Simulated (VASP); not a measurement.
# Ba2As (I4/mmm) in VASP: single point with r2SCAN

Aim: the single point of Ba2As with r2SCAN.

All numbers are computed with VASP 6.6.1; they aren't measurements. Logs are shortened: lines on timing, memory, paths and dates and some standing lists are left out, and cuts for length are marked.

## 1. The cell of the first run

It takes space group I4/mmm (No. 139, tetragonal). The conventional cell has a = 5.024 Å, b = 5.024 Å, c = 18.017 Å, α = 90.00°, β = 90.00°, γ = 90.00°. Ba (site symmetry mmm) has 4 As at 3.47 Å and 8 Ba at 3.55 to 4.16 Å within 4.6 Å. Ba (site symmetry 4mm) has 5 As at 3.30 to 3.67 Å and 8 Ba at 4.16 to 4.27 Å within 4.3 Å. Within 4.3 Å of As (site symmetry 4mm) lie 9 Ba at 3.30 to 3.67 Å.

## 2. Single point, r2SCAN

File POSCAR:

```
Ba2As
1.0
   -2.5118902642      2.5118902642      9.0085328022
    2.5118902642     -2.5118902642      9.0085328022
    2.5118902642      2.5118902642     -9.0085328022
Ba As
4 2
Direct
    0.5000000000      0.0000000000      0.5000000000
    0.0000000000      0.5000000000      0.5000000000
    0.3159065761      0.3159065761      0.0000000000
    0.6840934239      0.6840934239      0.0000000000
    0.1328452179      0.1328452179      0.0000000000
    0.8671547821      0.8671547821      0.0000000000
```

File INCAR.step1:

```
PREC = Accurate
ENCUT = 520
ISMEAR = 0
SIGMA = 0.1
LREAL = F
LASPH = T
NELM = 100
NBANDS = 34
GGA = PE
ALGO = Normal
EDIFF = 1E-4
LWAVE = T
LCHARG = F
```

File INCAR.step2:

```
PREC = Accurate
ENCUT = 520
EDIFF = 1E-6
ISMEAR = 0
SIGMA = 0.1
LREAL = F
LASPH = T
NELM = 100
ALGO = Normal
ISIF = 2
LWAVE = F
LCHARG = F
METAGGA = R2SCAN
LMIXTAU = T
NBANDS = 34
ISTART = 1
```

File KPOINTS:

```
regular mesh
0
Gamma
  6 6 6
```

Potentials or basis: VASP PAW PBE potentials, release 64 (Ba_sv, As).

Command:

```bash
> cat potpaw_PBE.64/Ba_sv/POTCAR potpaw_PBE.64/As/POTCAR > POTCAR
> cp INCAR.step1 INCAR
> mpirun -np 1 vasp_std > vasp.out
> cp INCAR.step2 INCAR
> mpirun -np 1 vasp_std > vasp.out
```

OUTCAR:

```text
PREC = Accurate
   ENCUT = 520
   EDIFF = 1E-6
   ISMEAR = 0
   LREAL = F
   LASPH = T
   NELM = 100
   ISIF = 2
   METAGGA = R2SCAN
   ISTART = 1

 ion  position               nearest neighbor table
   1  0.500  0.000  0.500-   5 3.47   6 3.47   5 3.47   6 3.47   2 3.55   2 3.55   2 3.55   2 3.55
                             3 4.16   4 4.16   3 4.16   4 4.16
   2  0.000  0.500  0.500-   5 3.47   6 3.47   5 3.47   6 3.47   1 3.55   1 3.55   1 3.55   1 3.55
                             3 4.16   4 4.16   3 4.16   4 4.16
   3  0.316  0.316  0.000-   5 3.30   6 3.67   6 3.67   6 3.67   6 3.67   1 4.16   2 4.16   2 4.16
                             1 4.16   4 4.27   4 4.27   4 4.27   4 4.27
   4  0.684  0.684  0.000-   6 3.30   5 3.67   5 3.67   5 3.67   5 3.67   2 4.16   1 4.16   1 4.16
                             2 4.16   3 4.27   3 4.27   3 4.27   3 4.27
   5  0.133  0.133  0.000-   3 3.30   2 3.47   1 3.47   2 3.47   1 3.47   4 3.67   4 3.67   4 3.67
                             4 3.67
   6  0.867  0.867  0.000-   4 3.30   2 3.47   1 3.47   1 3.47   2 3.47   3 3.67   3 3.67   3 3.67
                             3 3.67

  LATTYP: Found a body centered tetragonal cell.
 ALAT       =     5.0237805284
 C/A-ratio  =     3.5863560326

  Lattice vectors:

 A1 = (  -2.5118902642,   2.5118902642,   9.0085328022)
 A2 = (   2.5118902642,  -2.5118902642,   9.0085328022)
 A3 = (   2.5118902642,   2.5118902642,  -9.0085328022)

Analysis of symmetry for initial positions (statically):
=====================================================================
 Subroutine PRICEL returns:
 Original cell was already a primitive cell.

 Routine SETGRP: Setting up the symmetry group for a
 body centered tetragonal supercell.

 Subroutine GETGRP returns: Found 16 space group operations
 (whereof 16 operations were pure point group operations)
 out of a pool of 16 trial point group operations.

The static configuration has the point symmetry D_4h.

Analysis of symmetry for dynamics (positions and initial velocities):
=====================================================================
 Subroutine PRICEL returns:
 Original cell was already a primitive cell.

 Routine SETGRP: Setting up the symmetry group for a
 body centered tetragonal supercell.

 Subroutine GETGRP returns: Found 16 space group operations
 (whereof 16 operations were pure point group operations)
 out of a pool of 16 trial point group operations.

The dynamic configuration has the point symmetry D_4h.

 Subroutine INISYM returns: Found 16 space group operations
 (whereof 16 operations are pure point group operations),
 and found     1 'primitive' translations

----------------------------------------------------------------------------------------

                                     Primitive cell

  volume of cell :     227.3607

  direct lattice vectors                    reciprocal lattice vectors
    -2.511890264  2.511890264  9.008532802     0.000000000  0.199053282  0.055502934
     2.511890264 -2.511890264  9.008532802     0.199053282  0.000000000  0.055502934
     2.511890264  2.511890264 -9.008532802     0.199053282  0.199053282  0.000000000

  length of vectors
     9.683638193  9.683638193  9.683638193     0.206646521  0.206646521  0.281503850

  position of ions in fractional coordinates (direct lattice)
     0.500000000  0.000000000  0.500000000
     0.000000000  0.500000000  0.500000000
     0.315906576  0.315906576  0.000000000
     0.684093424  0.684093424  0.000000000
     0.132845218  0.132845218  0.000000000
     0.867154782  0.867154782  0.000000000

  ion indices of the primitive-cell ions
   primitive index   ion index
                 1           1
                 2           2
                 3           3
                 4           4
                 5           5
                 6           6

----------------------------------------------------------------------------------------

 KPOINTS: regular mesh

Automatic generation of k-mesh.
 Grid dimensions read from file:
 generate k-points for:    6    6    6

 Generating k-lattice:

  Cartesian coordinates                     Fractional coordinates (reciprocal lattice)
     0.000000000  0.033175547  0.009250489     0.166666667  0.000000000 -0.000000000
     0.033175547  0.000000000  0.009250489     0.000000000  0.166666667 -0.000000000
     0.033175547  0.033175547  0.000000000     0.000000000  0.000000000  0.166666667

  Length of vectors
     0.034441087  0.034441087  0.046917308

  Shift w.r.t. Gamma in fractional coordinates (k-lattice)
     0.000000000  0.000000000  0.000000000

 Subroutine IBZKPT returns following result:
 ===========================================

 Found     30 irreducible k-points:

 Following reciprocal coordinates:
            Coordinates               Weight
  0.000000  0.000000  0.000000      1.000000
  0.166667  0.000000  0.000000      8.000000
  0.333333  0.000000 -0.000000      8.000000
  0.500000  0.000000  0.000000      4.000000
  0.166667  0.166667 -0.000000      8.000000
  0.333333  0.166667 -0.000000     16.000000
[... 16 lines left out ...]
 -0.333333 -0.333333  0.166667      8.000000
 -0.166667 -0.333333  0.166667      8.000000
 [... further k-points ...]
   k-points           NKPTS =     30   k-points in BZ     NKDIM =     30   number of bands    NBANDS=     34
   number of dos      NEDOS =    301   number of ions     NIONS =      6
   total plane-waves  NPLWV = 373248
   dimension x,y,z NGX =    72 NGY =   72 NGZ =   72
   dimension x,y,z NGXF=   144 NGYF=  144 NGZF=  144
   ions per type =               4   2
   NGX,Y,Z   is equivalent  to a cutoff of  12.36, 12.36, 12.36 a.u.
   NGXF,Y,Z  is equivalent  to a cutoff of  24.72, 24.72, 24.72 a.u.
 SYSTEM =  unknown system
   PREC   = accura    normal or accurate (medium, high low for compatibility)
   ISTART =      1    job   : 0-new  1-cont  2-samecut
   ICHARG =      0    charge: 1-file 2-atom 10-const
   ISPIN  =      1    spin polarized calculation?
   LNONCOLLINEAR =      F non collinear calculations
   LSORBIT =      F    spin-orbit coupling
   LASPH  =      T    aspherical Exc in radial PAW
   ENCUT  =  520.0 eV  38.22 Ry    6.18 a.u.  18.01 18.01 18.01*2*pi/ulx,y,z
   NELM   =    100;   NELMIN=  2; NELMDL=  0     # of ELM steps
   EDIFF  = 0.1E-05   stopping-criterion for ELM
   LREAL  =      F    real-space projection
   EDIFFG = 0.1E-04   stopping-criterion for IOM
   NSW    =      0    number of steps for IOM
   IBRION =     -1    ionic relax: 0-MD 1-quasi-New 2-CG
   NFREE  =      0    steps in history (QN), initial steepest desc. (CG)
   ISIF   =      2    stress and relaxation
   ISYM   =      2    0-nonsym 1-usesym 2-fastsym
   POTIM  = 0.5000    time-step for ionic-motion
   TEBEG  =    0.0;   TEEND  =   0.0 temperature during run
   PSTRESS=    0.0 pullay stress
   NELECT =      50.0000    total number of electrons
   NUPDOWN=      -1.0000    fix difference up-down
   EMIN   =  10.00;   EMAX   =-10.00  energy-range for DOS
   EFERMI =   0.00;   METHOD = LEGACY
   ISMEAR =     0;   SIGMA  =   0.10  broadening in eV -4-tet -1-fermi 0-gaus
   EFERMI_NEDOS =   21; number of points for ismear=-14 and -15
   IALGO  =     38    algorithm
   IMIX   =      4    mixing-type and parameters
     AMIX     =   0.40;   BMIX     =  1.00
     AMIX_MAG =   1.60;   BMIX_MAG =  1.00
  volume/ion in A,a.u.               =      37.89       255.72
  Fermi-wavevector in a.u.,A,eV,Ry     =   0.988158  1.867348 13.285492  0.976456
  Thomas-Fermi vector in A             =   2.119664
   LORBIT       =      0    0 simple, 1 ext, 2 COOP (PROOUT), +10 PAW based schemes
   METAGGA = R2SCAN    functional components
   LHFCALC =     F    Hartree Fock is set to
   AEXX    =    0.0000 exact exchange contribution
   IVDW    =     0    specifies the selected vdW correction
   LEPSILON=     F    determine dielectric tensor
   LRPA    =     F    only Hartree local field effects (RPA)
 non-spin polarized calculation
 Gauss-broadening in eV      SIGMA  =   0.10
  energy-cutoff  :      520.00
  volume of cell :      227.36
 maximum number of plane-waves:      6174
   NGX = 35   NGY = 35   NGZ = 35

 number of electron      49.9999999 magnetization

 Free energy of the ion-electron system (eV)
  ---------------------------------------------------
  ext. energy  EPLUGINS =         0.00000000
  ---------------------------------------------------
  free energy    TOTEN  =      -141.25486253 eV

  energy without entropy =     -141.24170331  energy(sigma->0) =     -141.24828292

 E-fermi :   3.5298     XC(G=0):  -9.0744

 val. band max:        3.4874931689   @ k =   0.1667   0.1667   0.1667
 cond. band min:       3.5537078506   @ k =   0.0000   0.0000   0.0000
 fundamental gap:      0.0662146817
 Fermi energy:         3.5298323473

 k-point     1 :       0.0000    0.0000    0.0000
  band No.  band energies     occupation
      1     -26.4697      2.00000
      2     -26.4043      2.00000
      3     -26.3765      2.00000
      4     -25.9996      2.00000
      5     -11.8033      2.00000
      6     -11.8033      2.00000
[... 26 lines left out ...]
     33       5.7048      0.00000
     34       5.9003      0.00000

 k-point     2 :       0.1667    0.0000    0.0000
  band No.  band energies     occupation
      1     -26.4605      2.00000
      2     -26.4079      2.00000
      3     -26.3545      2.00000
      4     -26.0262      2.00000
      5     -11.7616      2.00000
      6     -11.7259      2.00000
[... 26 lines left out ...]
     33       5.8573      0.00000
     34       6.0147      0.00000
[... 775 lines left out ...]
     33       5.7127      0.00000
     34       6.0417      0.00000

 k-point    24 :      -0.1667   -0.3333    0.1667
  band No.  band energies     occupation
      1     -26.4566      2.00000
      2     -26.4149      2.00000
      3     -26.3514      2.00000
      4     -26.0262      2.00000
      5     -11.7591      2.00000
      6     -11.7282      2.00000
[... 26 lines left out ...]
     33       5.7769      0.00000
     34       5.8565      0.00000

 [... further k-points ...]

------------------------ aborting loop because EDIFF is reached ----------------------------------------

  FORCE on cell =-STRESS in cart. coord.  units (eV):
  Direction    XX          YY          ZZ          XY          YZ          ZX
  --------------------------------------------------------------------------------------
  -------------------------------------------------------------------------------------
  Total        0.7427810      0.7427810      0.7974551      0.0000000      0.0000000      0.0000000
  in kB        5.2342686      5.2342686      5.6195489      0.0000000      0.0000000      0.0000000
  external PRESSURE =       5.3626954 kB  Pullay stress =       0.0000000 kB

 VOLUME and BASIS-vectors are now :
 -----------------------------------------------------------------------------
  energy-cutoff  :      520.00
  volume of cell :      227.36
      direct lattice vectors                 reciprocal lattice vectors
    -2.511890264  2.511890264  9.008532802     0.000000000  0.199053282  0.055502934
     2.511890264 -2.511890264  9.008532802     0.199053282  0.000000000  0.055502934
     2.511890264  2.511890264 -9.008532802     0.199053282  0.199053282  0.000000000

 POSITION                                       TOTAL-FORCE (eV/Angst)
 -----------------------------------------------------------------------------------
      0.00000      2.51189      0.00000         0.000000      0.000000     -0.000000
      2.51189      0.00000      0.00000         0.000000      0.000000     -0.000000
      0.00000      0.00000      5.69171         0.000000      0.000000      0.035577
      0.00000      0.00000     12.32536        -0.000000     -0.000000     -0.035577
      0.00000      0.00000      2.39348        -0.000000     -0.000000      0.012873
      0.00000      0.00000     15.62358         0.000000      0.000000     -0.012873
 -----------------------------------------------------------------------------------
    total drift:                                0.000000      0.000000     -0.000000

  FREE ENERGIE OF THE ION-ELECTRON SYSTEM (eV)
  ---------------------------------------------------
  free  energy   TOTEN  =      -141.2548625272 eV

  energy  without entropy=     -141.2417033069  energy(sigma->0) =     -141.24828292
```

Run time: 28 min. Hardware: 1 thread of Intel Xeon 6975P-C (Granite Rapids), shared host; peak memory 0.9 GiB.

Results:

```yaml
Free_energy: -141.2549 eV
Pressure: 0.5 GPa
Largest_force: 0.036 eV/Å
Band_gap_on_the_k_mesh: zero (bands 25 and 26 overlap by 0.47 eV)
```

Forces in eV/Å, atoms in the order of the input:
```
Ba   0.000  0.000  0.000
Ba   0.000  0.000  0.000
Ba   0.000  0.000  0.036
Ba   0.000  0.000 -0.036
As   0.000  0.000  0.013
As   0.000  0.000 -0.013
```

Caveat: the PAW data sets were made with another functional, which shifts forces and pressure a little; spin-orbit coupling is left out, which moves the levels of the heavy elements.
